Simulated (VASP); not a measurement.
# MgPd (Pm-3m) in VASP: a series of runs, part 3 of 3

VASP 6.6.1. The steps go on from the part before.

## 6. Single point, r2SCAN

This run uses another cell than the first one, of 15.68 Å³/atom.

Input file POSCAR:

```
MgPd
1.0
    3.1532827479      0.0000000000      0.0000000000
    0.0000000000      3.1532827479      0.0000000000
    0.0000000000      0.0000000000      3.1532827479
Mg Pd
1 1
Direct
    0.0000000000      0.0000000000      0.0000000000
    0.5000000000      0.5000000000      0.5000000000
```

Input file INCAR.step1:

```
SYSTEM = MgPd
PREC     = Accurate       ! precision mode
ENCUT    = 660            ! plane-wave cutoff, eV
ISMEAR   = 0              ! smearing method
SIGMA    = 0.1            ! smearing width, eV
LREAL    = .False.        ! projectors in reciprocal space
LASPH    = .True.         ! aspherical terms in the spheres
NELM     = 120            ! most SCF steps
NBANDS   = 13             ! bands
GGA      = PE             ! functional
ALGO     = Normal         ! electronic algorithm
EDIFF    = 1E-5           ! SCF threshold, eV
LWAVE    = .True.         ! write WAVECAR
LCHARG   = .False.        ! write CHGCAR
GGA_COMPAT= .False.
```

Input file INCAR.step2:

```
SYSTEM = MgPd
PREC     = Accurate       ! precision mode
ENCUT    = 660            ! plane-wave cutoff, eV
EDIFF    = 1E-6           ! SCF threshold, eV
ISMEAR   = 0              ! smearing method
SIGMA    = 0.1            ! smearing width, eV
LREAL    = .False.        ! projectors in reciprocal space
LASPH    = .True.         ! aspherical terms in the spheres
NELM     = 120            ! most SCF steps
ALGO     = Normal         ! electronic algorithm
ISIF     = 2              ! what is computed and relaxed
LWAVE    = .False.        ! write WAVECAR
LCHARG   = .False.        ! write CHGCAR
METAGGA  = R2SCAN         ! meta-GGA
LMIXTAU  = .True.       
NBANDS   = 13             ! bands
ISTART   = 1            
GGA_COMPAT= .False.
```

Input file KPOINTS:

```
Automatic mesh
0
Gamma
  14 14 14
  0 0 0
```

Potentials or basis: VASP PAW PBE potentials, release 64 (Mg, Pd).

Started as:

```console
> cat potpaw_PBE.64/Mg/POTCAR potpaw_PBE.64/Pd/POTCAR > POTCAR
> cp INCAR.step1 INCAR
> mpirun -np 1 vasp_std > vasp.out
> cp INCAR.step2 INCAR
> mpirun -np 1 vasp_std > vasp.out
```

OUTCAR:

```text
SYSTEM = MgPd
   PREC = Accurate
   ENCUT = 660
   EDIFF = 1E-6
   ISMEAR = 0
   LREAL = .False.
   LASPH = .True.
   NELM = 120
   ISIF = 2
   METAGGA = R2SCAN
   ISTART = 1

 ion  position               nearest neighbor table
   1  0.000  0.000  0.000-   2 2.73   2 2.73   2 2.73   2 2.73   2 2.73   2 2.73   2 2.73   2 2.73

   2  0.500  0.500  0.500-   1 2.73   1 2.73   1 2.73   1 2.73   1 2.73   1 2.73   1 2.73   1 2.73

  LATTYP: Found a simple cubic cell.
 ALAT       =     3.1532827479

  Lattice vectors:

 A1 = (   3.1532827479,   0.0000000000,   0.0000000000)
 A2 = (   0.0000000000,   3.1532827479,   0.0000000000)
 A3 = (   0.0000000000,   0.0000000000,   3.1532827479)

Analysis of symmetry for initial positions (statically):
=====================================================================
 Subroutine PRICEL returns:
 Original cell was already a primitive cell.

 Routine SETGRP: Setting up the symmetry group for a
 simple cubic supercell.

 Subroutine GETGRP returns: Found 48 space group operations
 (whereof 48 operations were pure point group operations)
 out of a pool of 48 trial point group operations.

The static configuration has the point symmetry O_h .

Analysis of symmetry for dynamics (positions and initial velocities):
=====================================================================
 Subroutine PRICEL returns:
 Original cell was already a primitive cell.

 Routine SETGRP: Setting up the symmetry group for a
 simple cubic supercell.

 Subroutine GETGRP returns: Found 48 space group operations
 (whereof 48 operations were pure point group operations)
 out of a pool of 48 trial point group operations.

The dynamic configuration has the point symmetry O_h .

 Subroutine INISYM returns: Found 48 space group operations
 (whereof 48 operations are pure point group operations),
 and found     1 'primitive' translations

----------------------------------------------------------------------------------------

                                     Primitive cell

  volume of cell :      31.3537

  direct lattice vectors                    reciprocal lattice vectors
     3.153282748  0.000000000  0.000000000     0.317129823  0.000000000  0.000000000
     0.000000000  3.153282748  0.000000000     0.000000000  0.317129823  0.000000000
     0.000000000  0.000000000  3.153282748     0.000000000  0.000000000  0.317129823

  length of vectors
     3.153282748  3.153282748  3.153282748     0.317129823  0.317129823  0.317129823

  position of ions in fractional coordinates (direct lattice)
     0.000000000  0.000000000  0.000000000
     0.500000000  0.500000000  0.500000000

  ion indices of the primitive-cell ions
   primitive index   ion index
                 1           1
                 2           2

----------------------------------------------------------------------------------------

 KPOINTS: Automatic mesh

Automatic generation of k-mesh.
 Grid dimensions read from file:
 generate k-points for:   14   14   14

 Generating k-lattice:

  Cartesian coordinates                     Fractional coordinates (reciprocal lattice)
     0.022652130  0.000000000  0.000000000     0.071428571  0.000000000  0.000000000
     0.000000000  0.022652130  0.000000000     0.000000000  0.071428571  0.000000000
     0.000000000  0.000000000  0.022652130     0.000000000  0.000000000  0.071428571

  Length of vectors
     0.022652130  0.022652130  0.022652130

  Shift w.r.t. Gamma in fractional coordinates (k-lattice)
     0.000000000  0.000000000  0.000000000

 Subroutine IBZKPT returns following result:
 ===========================================

 Found    120 irreducible k-points:

 Following reciprocal coordinates:
            Coordinates               Weight
  0.000000  0.000000  0.000000      1.000000
  0.071429  0.000000  0.000000      6.000000
  0.142857  0.000000  0.000000      6.000000
  0.214286  0.000000  0.000000      6.000000
  0.285714  0.000000  0.000000      6.000000
  0.357143  0.000000  0.000000      6.000000
[... 16 lines left out ...]
  0.285714  0.214286  0.000000     24.000000
  0.357143  0.214286  0.000000     24.000000
 [... further k-points ...]
   k-points           NKPTS =    120   k-points in BZ     NKDIM =    120   number of bands    NBANDS=     13
   number of dos      NEDOS =    301   number of ions     NIONS =      2
   total plane-waves  NPLWV =  21952
   dimension x,y,z NGX =    28 NGY =   28 NGZ =   28
   dimension x,y,z NGXF=    56 NGYF=   56 NGZF=   56
   ions per type =               1   1
   NGX,Y,Z   is equivalent  to a cutoff of  14.76, 14.76, 14.76 a.u.
   NGXF,Y,Z  is equivalent  to a cutoff of  29.52, 29.52, 29.52 a.u.
 SYSTEM =  MgPd
   PREC   = accura    normal or accurate (medium, high low for compatibility)
   ISTART =      1    job   : 0-new  1-cont  2-samecut
   ICHARG =      0    charge: 1-file 2-atom 10-const
   ISPIN  =      1    spin polarized calculation?
   LNONCOLLINEAR =      F non collinear calculations
   LSORBIT =      F    spin-orbit coupling
   LASPH  =      T    aspherical Exc in radial PAW
   ENCUT  =  660.0 eV  48.51 Ry    6.96 a.u.   6.61  6.61  6.61*2*pi/ulx,y,z
   NELM   =    120;   NELMIN=  2; NELMDL=  0     # of ELM steps
   EDIFF  = 0.1E-05   stopping-criterion for ELM
   LREAL  =      F    real-space projection
   EDIFFG = 0.1E-04   stopping-criterion for IOM
   NSW    =      0    number of steps for IOM
   IBRION =     -1    ionic relax: 0-MD 1-quasi-New 2-CG
   NFREE  =      0    steps in history (QN), initial steepest desc. (CG)
   ISIF   =      2    stress and relaxation
   ISYM   =      2    0-nonsym 1-usesym 2-fastsym
   POTIM  = 0.5000    time-step for ionic-motion
   TEBEG  =    0.0;   TEEND  =   0.0 temperature during run
   PSTRESS=    0.0 pullay stress
   NELECT =      12.0000    total number of electrons
   NUPDOWN=      -1.0000    fix difference up-down
   EMIN   =  10.00;   EMAX   =-10.00  energy-range for DOS
   EFERMI =   0.00;   METHOD = LEGACY
   ISMEAR =     0;   SIGMA  =   0.10  broadening in eV -4-tet -1-fermi 0-gaus
   EFERMI_NEDOS =   21; number of points for ismear=-14 and -15
   IALGO  =     38    algorithm
   IMIX   =      4    mixing-type and parameters
     AMIX     =   0.40;   BMIX     =  1.00
     AMIX_MAG =   1.60;   BMIX_MAG =  1.00
  volume/ion in A,a.u.               =      15.68       105.79
  Fermi-wavevector in a.u.,A,eV,Ry     =   1.188609  2.246145 19.222192  1.412791
  Thomas-Fermi vector in A             =   2.324735
   LORBIT       =      0    0 simple, 1 ext, 2 COOP (PROOUT), +10 PAW based schemes
   METAGGA = R2SCAN    functional components
   LHFCALC =     F    Hartree Fock is set to
   AEXX    =    0.0000 exact exchange contribution
   IVDW    =     0    specifies the selected vdW correction
   LEPSILON=     F    determine dielectric tensor
   LRPA    =     F    only Hartree local field effects (RPA)
 non-spin polarized calculation
 Gauss-broadening in eV      SIGMA  =   0.10
  energy-cutoff  :      660.00
  volume of cell :       31.35
 maximum number of plane-waves:      1231
 NGX is ok and might be reduce to    28
   NGX = 13   NGY = 13   NGZ = 13

 number of electron      11.9999999 magnetization

 Free energy of the ion-electron system (eV)
  ---------------------------------------------------
  ext. energy  EPLUGINS =         0.00000000
  ---------------------------------------------------
  free energy    TOTEN  =       -28.56768565 eV

  energy without entropy =      -28.56478890  energy(sigma->0) =      -28.56623728

 E-fermi :   6.7899     XC(G=0): -12.0999

 val. band max:        6.7642705907   @ k =   0.4286   0.4286   0.2143
 cond. band min:       6.7967030164   @ k =   0.5000   0.3571   0.1429
 fundamental gap:      0.0324324258
 Fermi energy:         6.7898605407

 k-point     1 :       0.0000    0.0000    0.0000
  band No.  band energies     occupation
      1      -1.2603      2.00000
      2       2.4871      2.00000
      3       2.4871      2.00000
      4       4.5598      2.00000
      5       4.5598      2.00000
      6       4.5598      2.00000
      7      14.3394      0.00000
      8      14.3394      0.00000
      9      14.3394      0.00000
     10      17.0396      0.00000
     11      17.0396      0.00000
     12      22.4812      0.00000
     13      27.2664      0.00000
[... 353 lines left out ...]
 k-point    24 :       0.3571    0.2143    0.0000
  band No.  band energies     occupation
      1       1.2992      2.00000
      2       2.7355      2.00000
      3       3.3011      2.00000
      4       3.9376      2.00000
      5       4.1212      2.00000
      6       4.3140      2.00000
      7       8.2080      0.00000
      8      12.7683      0.00000
      9      16.0831      0.00000
     10      17.9630      0.00000
     11      20.0844      0.00000
     12      22.5019      0.00000
     13      23.2396      0.00000

 [... further k-points ...]
[... 5 lines left out ...]
  --------------------------------------------------------------------------------------
  -------------------------------------------------------------------------------------
  Total       -0.0423757     -0.0423757     -0.0423757      0.0000000     -0.0000000      0.0000000
  in kB       -2.1654031     -2.1654031     -2.1654031      0.0000000     -0.0000000      0.0000000
  external PRESSURE =      -2.1654031 kB  Pullay stress =       0.0000000 kB

 VOLUME and BASIS-vectors are now :
 -----------------------------------------------------------------------------
  energy-cutoff  :      660.00
  volume of cell :       31.35
      direct lattice vectors                 reciprocal lattice vectors
     3.153282748  0.000000000  0.000000000     0.317129823  0.000000000  0.000000000
     0.000000000  3.153282748  0.000000000     0.000000000  0.317129823  0.000000000
     0.000000000  0.000000000  3.153282748     0.000000000  0.000000000  0.317129823

 POSITION                                       TOTAL-FORCE (eV/Angst)
 -----------------------------------------------------------------------------------
      0.00000      0.00000      0.00000         0.000000      0.000000      0.000000
      1.57664      1.57664      1.57664         0.000000      0.000000      0.000000
 -----------------------------------------------------------------------------------
    total drift:                                0.000000      0.000000      0.000000

  FREE ENERGIE OF THE ION-ELECTRON SYSTEM (eV)
  ---------------------------------------------------
  free  energy   TOTEN  =       -28.5676856529 eV

  energy  without entropy=      -28.5647889030  energy(sigma->0) =      -28.56623728
```

It took 3.3 min on 1 thread of Intel Xeon (Emerald Rapids), shared host; peak memory 0.23 GiB.

What came out:

```yaml
Free_energy: -28.5677 eV
Pressure: -0.2 GPa
Band_gap_on_the_k_mesh: zero (bands 6 and 7 overlap by 3.90 eV)
```

Levels at points of the mesh, in eV from the Fermi level:
```
           k point  band 3  band 4  band 5  band 6  band 7  band 8  band 9  band 10
(0.00, 0.00, 0.00)   -4.30   -2.23   -2.23   -2.23    7.55    7.55    7.55    10.25
(0.50, 0.00, 0.00)   -3.57   -3.03   -3.03   -2.13   -0.31    8.90   11.01    11.01
(0.50, 0.50, 0.00)   -2.91   -2.91   -1.45   -0.33   -0.33    2.83    5.64    14.34
(0.50, 0.50, 0.50)   -4.53   -1.40   -1.40    3.57    3.57    3.57    7.25     7.49
```

Caveat: the PAW data sets were made with another functional, which shifts forces and pressure a little.

## 7. Overview

| cell | cutoff (eV) | gap on the mesh (eV) | pressure (GPa) |
| --- | --- | --- | --- |
| a = 3.089 Å, 2 atoms | 520 | none | 7.2 |
| a = 3.185 Å, 2 atoms | 520 | none | -3.1 |
| a = 3.215 Å, 2 atoms | 520 | none | -5.6 |
| a = 3.255 Å, 2 atoms | 520 | none | -8.2 |
| a = 3.153 Å, 2 atoms | 660 | none | -0.2 |

Alike in all rows: task single point; level r2SCAN; potentials or basis VASP PAW PBE potentials, release 64 (Mg, Pd); no spin polarisation; k mesh 14 × 14 × 14; smearing gaussian 0.1 eV.

Caveats: the PAW data sets were made with another functional, which shifts forces and pressure a little; the cell stands under tension (at least some runs); the cell stands under pressure (at least some runs).

Total energies depend on the potentials used, so only differences within one code and one set of settings carry meaning.

The gap in the log of VASP goes by the Fermi energy; the results here count the filled bands.